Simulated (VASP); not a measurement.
# NaNb3O8 (Pmmn) in VASP: single point with PBEsol

Aim: the single point of NaNb3O8 with PBEsol.

Everything below comes from runs of VASP 6.6.1. Logs are shortened: lines on timing, memory, paths and dates and some standing lists are left out, and cuts for length are marked.

## (1) The cell of the first run

The structure is orthorhombic, space group Pmmn (No. 59). The conventional cell has a = 3.780 Å, b = 8.776 Å, c = 10.288 Å, α = 90.00°, β = 90.00°, γ = 90.00°. Within 3.1 Å of Na (site symmetry mm2) lie 5 O at 2.33 to 2.49 Å. Within 2.4 Å of Nb (site symmetry mm2) lie 6 O at 1.81 to 2.28 Å. Within 2.3 Å of Nb (site symmetry m) lie 5 O at 1.75 to 2.05 Å. Within 2.3 Å of O (site symmetry m) lie 1 Nb at 1.75 Å. Within 2.4 Å of O (site symmetry m) lie 2 Nb at 1.81 to 2.05 Å. Within 3.1 Å of O (site symmetry m) lie 3 Nb at 1.99 to 2.28 Å and 10 O at 2.65 to 3.02 Å. Within 2.8 Å of O (site symmetry mm2) lie 4 Nb at 1.98 to 2.44 Å and 5 O at 2.65 to 2.73 Å. Within 2.6 Å of O (site symmetry mm2) lie 2 Nb at 1.95 Å and 1 Na at 2.33 Å.

## (2) Single point, PBEsol

Input file INCAR:

```
  PREC = Accurate
  ENCUT = 520
  EDIFF = 1E-6
  ISMEAR = -1
  SIGMA = 0.01
  LREAL = Auto
  LASPH = True
  NELM = 100
  ALGO = Normal
  ISIF = 2
  LWAVE = False
  LCHARG = False
  GGA = PS
  NBANDS = 112
```

Input file KPOINTS:

```
regular mesh
0
Gamma
  7 3 3
```

Input file POSCAR:

```
NaNb3O8
1.0
    3.7797007918      0.0000000000      0.0000000000
    0.0000000000      8.7755186556      0.0000000000
    0.0000000000      0.0000000000     10.2877759892
Na Nb O
2 6 16
Direct
    0.5000000000      0.0000000000      0.9320345816
    0.0000000000      0.5000000000      0.0679654184
    0.0000000000      0.0000000000      0.4802639139
    0.5000000000      0.5000000000      0.5197360861
    0.5000000000      0.8067999434      0.2526093423
    0.0000000000      0.3067999434      0.7473906577
    0.0000000000      0.6932000566      0.7473906577
    0.5000000000      0.1932000566      0.2526093423
    0.5000000000      0.6722142489      0.1268113818
    0.0000000000      0.1580695465      0.5932935719
    0.5000000000      0.3400374435      0.6943583938
    0.0000000000      0.8419304535      0.5932935719
    0.0000000000      0.5000000000      0.5766848118
    0.0000000000      0.5000000000      0.8418714408
    0.5000000000      0.6580695465      0.4067064281
    0.5000000000      0.3277857511      0.1268113818
    0.5000000000      0.3419304535      0.4067064281
    0.5000000000      0.0000000000      0.1581285592
    0.5000000000      0.0000000000      0.4233151882
    0.0000000000      0.1722142489      0.8731886182
    0.5000000000      0.6599625565      0.6943583938
    0.0000000000      0.8400374435      0.3056416062
    0.0000000000      0.8277857511      0.8731886182
    0.0000000000      0.1599625565      0.3056416062
```

Potentials or basis: VASP PAW PBE potentials, release 64 (Na_pv, Nb_sv, O).

Command:

```sh
$ cat potpaw_PBE.64/Na_pv/POTCAR potpaw_PBE.64/Nb_sv/POTCAR potpaw_PBE.64/O/POTCAR > POTCAR
$ mpirun -np 1 vasp_std > vasp.out
```

OUTCAR:

```text
PREC = Accurate
   ENCUT = 520
   EDIFF = 1E-6
   ISMEAR = -1
   LREAL = Auto
   LASPH = True
   NELM = 100
   ISIF = 2
   GGA = PS

 ion  position               nearest neighbor table
   1  0.500  0.000  0.932-  18 2.33
   2  0.000  0.500  0.068-  14 2.33
   3  0.000  0.000  0.480-  10 1.81  12 1.81  19 1.98  19 1.98  24 2.28  22 2.28
   4  0.500  0.500  0.520-  15 1.81  17 1.81  13 1.98  13 1.98  21 2.28  11 2.28
   5  0.500  0.807  0.253-   9 1.75  18 1.95  22 1.99  22 1.99  15 2.05  19 2.44
   6  0.000  0.307  0.747-  20 1.75  14 1.95  11 1.99  11 1.99  10 2.05  13 2.44
   7  0.000  0.693  0.747-  23 1.75  14 1.95  21 1.99  21 1.99  12 2.05  13 2.44
   8  0.500  0.193  0.253-  16 1.75  18 1.95  24 1.99  24 1.99  17 2.05  19 2.44
   9  0.500  0.672  0.127-   5 1.75
  10  0.000  0.158  0.593-   3 1.81   6 2.05
  11  0.500  0.340  0.694-   6 1.99   6 1.99   4 2.28
  12  0.000  0.842  0.593-   3 1.81   7 2.05
  13  0.000  0.500  0.577-   4 1.98   4 1.98   7 2.44   6 2.44
  14  0.000  0.500  0.842-   6 1.95   7 1.95   2 2.33
  15  0.500  0.658  0.407-   4 1.81   5 2.05
  16  0.500  0.328  0.127-   8 1.75
  17  0.500  0.342  0.407-   4 1.81   8 2.05
  18  0.500  0.000  0.158-   5 1.95   8 1.95   1 2.33
  19  0.500  0.000  0.423-   3 1.98   3 1.98   8 2.44   5 2.44
  20  0.000  0.172  0.873-   6 1.75
  21  0.500  0.660  0.694-   7 1.99   7 1.99   4 2.28
  22  0.000  0.840  0.306-   5 1.99   5 1.99   3 2.28
  23  0.000  0.828  0.873-   7 1.75
  24  0.000  0.160  0.306-   8 1.99   8 1.99   3 2.28

  LATTYP: Found a simple orthorhombic cell.
 ALAT       =     3.7797007918
 B/A-ratio  =     2.3217495614
 C/A-ratio  =     2.7218493092

  Lattice vectors:

 A1 = (   3.7797007918,   0.0000000000,   0.0000000000)
 A2 = (   0.0000000000,   8.7755186556,   0.0000000000)
 A3 = (   0.0000000000,   0.0000000000,  10.2877759892)

Analysis of symmetry for initial positions (statically):
=====================================================================
 Subroutine PRICEL returns:
 Original cell was already a primitive cell.

 Routine SETGRP: Setting up the symmetry group for a
 simple orthorhombic supercell.

 Subroutine GETGRP returns: Found  8 space group operations
 (whereof  4 operations were pure point group operations)
 out of a pool of  8 trial point group operations.

The static configuration has the point symmetry C_2v.
 The point group associated with its full space group is D_2h.

Analysis of symmetry for dynamics (positions and initial velocities):
=====================================================================
 Subroutine PRICEL returns:
 Original cell was already a primitive cell.

 Routine SETGRP: Setting up the symmetry group for a
 simple orthorhombic supercell.

 Subroutine GETGRP returns: Found  8 space group operations
 (whereof  4 operations were pure point group operations)
 out of a pool of  8 trial point group operations.

The dynamic configuration has the point symmetry C_2v.
 The point group associated with its full space group is D_2h.

 Subroutine INISYM returns: Found  8 space group operations
 (whereof  4 operations are pure point group operations),
 and found     1 'primitive' translations

----------------------------------------------------------------------------------------

                                     Primitive cell

  volume of cell :     341.2335

  direct lattice vectors                    reciprocal lattice vectors
     3.779700792  0.000000000  0.000000000     0.264571207  0.000000000  0.000000000
     0.000000000  8.775518656  0.000000000     0.000000000  0.113953379  0.000000000
     0.000000000  0.000000000 10.287775989     0.000000000  0.000000000  0.097202739

  length of vectors
     3.779700792  8.775518656 10.287775989     0.264571207  0.113953379  0.097202739

  position of ions in fractional coordinates (direct lattice)
     0.500000000  0.000000000  0.932034582
     0.000000000  0.500000000  0.067965418
     0.000000000  0.000000000  0.480263914
     0.500000000  0.500000000  0.519736086
     0.500000000  0.806799943  0.252609342
     0.000000000  0.306799943  0.747390658
[... 16 lines left out ...]
     0.000000000  0.827785751  0.873188618
     0.000000000  0.159962556  0.305641606

  ion indices of the primitive-cell ions
   primitive index   ion index
                 1           1
                 2           2
                 3           3
                 4           4
                 5           5
                 6           6
[... 16 lines left out ...]
                23          23
                24          24

----------------------------------------------------------------------------------------

 KPOINTS: regular mesh

Automatic generation of k-mesh.
 Grid dimensions read from file:
 generate k-points for:    7    3    3

 Generating k-lattice:

  Cartesian coordinates                     Fractional coordinates (reciprocal lattice)
     0.037795887  0.000000000  0.000000000     0.142857143  0.000000000  0.000000000
     0.000000000  0.037984460  0.000000000     0.000000000  0.333333333  0.000000000
     0.000000000  0.000000000  0.032400913     0.000000000  0.000000000  0.333333333

  Length of vectors
     0.037795887  0.037984460  0.032400913

  Shift w.r.t. Gamma in fractional coordinates (k-lattice)
     0.000000000  0.000000000  0.000000000

 Subroutine IBZKPT returns following result:
 ===========================================

 Found     16 irreducible k-points:

 Following reciprocal coordinates:
            Coordinates               Weight
  0.000000  0.000000  0.000000      1.000000
  0.142857  0.000000  0.000000      2.000000
  0.285714  0.000000  0.000000      2.000000
  0.428571  0.000000  0.000000      2.000000
  0.000000  0.333333  0.000000      2.000000
  0.142857  0.333333  0.000000      4.000000
[... 8 lines left out ...]
  0.285714  0.333333  0.333333      8.000000
  0.428571  0.333333  0.333333      8.000000
   k-points           NKPTS =     16   k-points in BZ     NKDIM =     16   number of bands    NBANDS=    112
   number of dos      NEDOS =    301   number of ions     NIONS =     24
   total plane-waves  NPLWV = 156800
   dimension x,y,z NGX =    28 NGY =   70 NGZ =   80
   dimension x,y,z NGXF=    56 NGYF=  140 NGZF=  160
   ions per type =               2   6  16
   NGX,Y,Z   is equivalent  to a cutoff of  12.32, 13.26, 12.93 a.u.
   NGXF,Y,Z  is equivalent  to a cutoff of  24.63, 26.52, 25.86 a.u.
 SYSTEM =  unknown system
   PREC   = accura    normal or accurate (medium, high low for compatibility)
   ISTART =      0    job   : 0-new  1-cont  2-samecut
   ICHARG =      2    charge: 1-file 2-atom 10-const
   ISPIN  =      1    spin polarized calculation?
   LNONCOLLINEAR =      F non collinear calculations
   LSORBIT =      F    spin-orbit coupling
   LASPH  =      T    aspherical Exc in radial PAW
   ENCUT  =  520.0 eV  38.22 Ry    6.18 a.u.   7.03 16.32 19.13*2*pi/ulx,y,z
   NELM   =    100;   NELMIN=  2; NELMDL= -5     # of ELM steps
   EDIFF  = 0.1E-05   stopping-criterion for ELM
   LREAL  =      T    real-space projection
   EDIFFG = 0.1E-04   stopping-criterion for IOM
   NSW    =      0    number of steps for IOM
   IBRION =     -1    ionic relax: 0-MD 1-quasi-New 2-CG
   NFREE  =      0    steps in history (QN), initial steepest desc. (CG)
   ISIF   =      2    stress and relaxation
   ISYM   =      2    0-nonsym 1-usesym 2-fastsym
   POTIM  = 0.5000    time-step for ionic-motion
   TEBEG  =    0.0;   TEEND  =   0.0 temperature during run
   PSTRESS=    0.0 pullay stress
   NELECT =     188.0000    total number of electrons
   NUPDOWN=      -1.0000    fix difference up-down
   EMIN   =  10.00;   EMAX   =-10.00  energy-range for DOS
   EFERMI =   0.00;   METHOD = LEGACY
   ISMEAR =    -1;   SIGMA  =   0.01  broadening in eV -4-tet -1-fermi 0-gaus
   EFERMI_NEDOS =   21; number of points for ismear=-14 and -15
   IALGO  =     38    algorithm
   IMIX   =      4    mixing-type and parameters
     AMIX     =   0.40;   BMIX     =  1.00
     AMIX_MAG =   1.60;   BMIX_MAG =  1.00
  volume/ion in A,a.u.               =      14.22        95.95
  Fermi-wavevector in a.u.,A,eV,Ry     =   1.342075  2.536155 24.506352  1.801166
  Thomas-Fermi vector in A             =   2.470258
   LORBIT       =      0    0 simple, 1 ext, 2 COOP (PROOUT), +10 PAW based schemes
   GGA     = PS    functional components
   LHFCALC =     F    Hartree Fock is set to
   AEXX    =    0.0000 exact exchange contribution
   IVDW    =     0    specifies the selected vdW correction
   LEPSILON=     F    determine dielectric tensor
   LRPA    =     F    only Hartree local field effects (RPA)
 non-spin polarized calculation
  energy-cutoff  :      520.00
  volume of cell :      341.23
 maximum number of plane-waves:      9214
   NGX = 15   NGY = 33   NGZ = 39

 number of electron     187.9999936 magnetization

 Free energy of the ion-electron system (eV)
  ---------------------------------------------------
  ext. energy  EPLUGINS =         0.00000000
  ---------------------------------------------------
  free energy    TOTEN  =      -215.44082626 eV

  energy without entropy =     -215.44082626  energy(sigma->0) =     -215.44082626

 E-fermi :   2.0681     XC(G=0):  -9.8049

 val. band max:        1.8294013613   @ k =   0.4286   0.3333   0.3333
 cond. band min:       4.5325495334   @ k =   0.0000   0.0000   0.3333
 fundamental gap:      2.7031481721
 Fermi energy:         2.0680549461

 k-point     1 :       0.0000    0.0000    0.0000
  band No.  band energies     occupation
      1     -52.3607      2.00000
      2     -52.3604      2.00000
      3     -52.0706      2.00000
      4     -52.0704      2.00000
      5     -52.0614      2.00000
      6     -52.0614      2.00000
[... 98 lines left out ...]
    105       7.1822      0.00000
    106       7.3651      0.00000

 k-point     2 :       0.1429    0.0000    0.0000
  band No.  band energies     occupation
      1     -52.3596      2.00000
      2     -52.3593      2.00000
      3     -52.0696      2.00000
      4     -52.0695      2.00000
      5     -52.0604      2.00000
      6     -52.0604      2.00000
[... 1518 lines left out ...]
 k-point    16 :       0.4286    0.3333    0.3333
  band No.  band energies     occupation
      1     -52.3552      2.00000
      2     -52.3551      2.00000
      3     -52.0658      2.00000
      4     -52.0657      2.00000
      5     -52.0564      2.00000
      6     -52.0564      2.00000
[... 98 lines left out ...]
    105       6.8656      0.00000
    106       6.8850      0.00000
 [bands above 106 left out]

------------------------ aborting loop because EDIFF is reached ----------------------------------------

  FORCE on cell =-STRESS in cart. coord.  units (eV):
  Direction    XX          YY          ZZ          XY          YZ          ZX
  --------------------------------------------------------------------------------------
  -------------------------------------------------------------------------------------
  Total       -0.6362057      0.0125107     -0.0956301      0.0000000      0.0000000      0.0000000
  in kB       -2.9871457      0.0587410     -0.4490074      0.0000000      0.0000000      0.0000000
  external PRESSURE =      -1.1258040 kB  Pullay stress =       0.0000000 kB

 VOLUME and BASIS-vectors are now :
 -----------------------------------------------------------------------------
  energy-cutoff  :      520.00
  volume of cell :      341.23
      direct lattice vectors                 reciprocal lattice vectors
     3.779700792  0.000000000  0.000000000     0.264571207  0.000000000  0.000000000
     0.000000000  8.775518656  0.000000000     0.000000000  0.113953379  0.000000000
     0.000000000  0.000000000 10.287775989     0.000000000  0.000000000  0.097202739

 POSITION                                       TOTAL-FORCE (eV/Angst)
 -----------------------------------------------------------------------------------
      1.88985      0.00000      9.58856        -0.000000      0.000000     -0.001682
      0.00000      4.38776      0.69921        -0.000000      0.000000      0.001682
      0.00000      0.00000      4.94085        -0.000000      0.000000     -0.056909
      1.88985      4.38776      5.34693        -0.000000      0.000000      0.056909
      1.88985      7.08009      2.59879        -0.000000      0.068807      0.102361
      0.00000      2.69233      7.68899        -0.000000      0.068807     -0.102361
[... 16 lines left out ...]
      0.00000      7.26425      8.98317        -0.000000      0.067300      0.076380
      0.00000      1.40375      3.14437        -0.000000      0.002411     -0.011039
 -----------------------------------------------------------------------------------
    total drift:                                0.000000      0.000000      0.000000

  FREE ENERGIE OF THE ION-ELECTRON SYSTEM (eV)
  ---------------------------------------------------
  free  energy   TOTEN  =      -215.4408262608 eV

  energy  without entropy=     -215.4408262608  energy(sigma->0) =     -215.44082626
```

It took 19 min on 1 thread of Intel Xeon Platinum 8259CL at 2.50GHz (Skylake/Cascade Lake), shared host; peak memory 0.62 GiB.

What came out:

```
Free energy            : -215.4408 eV
Pressure               : -0.1 GPa
Largest force          : 0.123 eV/Å
Band gap on the k mesh : 2.70 eV (least direct gap 2.76 eV)
```

Forces in eV/Å, atoms in the order of the input:
```
Na   0.000  0.000 -0.002
Na   0.000  0.000  0.002
Nb   0.000  0.000 -0.057
Nb   0.000  0.000  0.057
Nb   0.000  0.069  0.102
Nb   0.000  0.069 -0.102
Nb   0.000 -0.069 -0.102
Nb   0.000 -0.069  0.102
O    0.000 -0.067 -0.076
O    0.000  0.030  0.033
O    0.000 -0.002  0.011
O    0.000 -0.030  0.033
O    0.000  0.000 -0.005
O    0.000  0.000 -0.015
O    0.000  0.030 -0.033
O    0.000  0.067 -0.076
O    0.000 -0.030 -0.033
O    0.000  0.000  0.015
O    0.000  0.000  0.005
O    0.000 -0.067  0.076
O    0.000  0.002  0.011
O    0.000 -0.002 -0.011
O    0.000  0.067  0.076
O    0.000  0.002 -0.011
```

Stress tensor (GPa, compression positive):
```
-0.30  0.00  0.00
 0.00  0.01  0.00
 0.00  0.00 -0.04
```

Levels at points of the mesh, in eV from the valence-band top:
```csv
k point,band 91,band 92,band 93,band 94,band 95,band 96,band 97,band 98
"(0.00, 0.00, 0.00)",-0.53,-0.47,-0.38,-0.04,2.71,2.72,4.16,4.18
```

Caveat: the PAW data sets were made with another functional, which shifts forces and pressure a little.
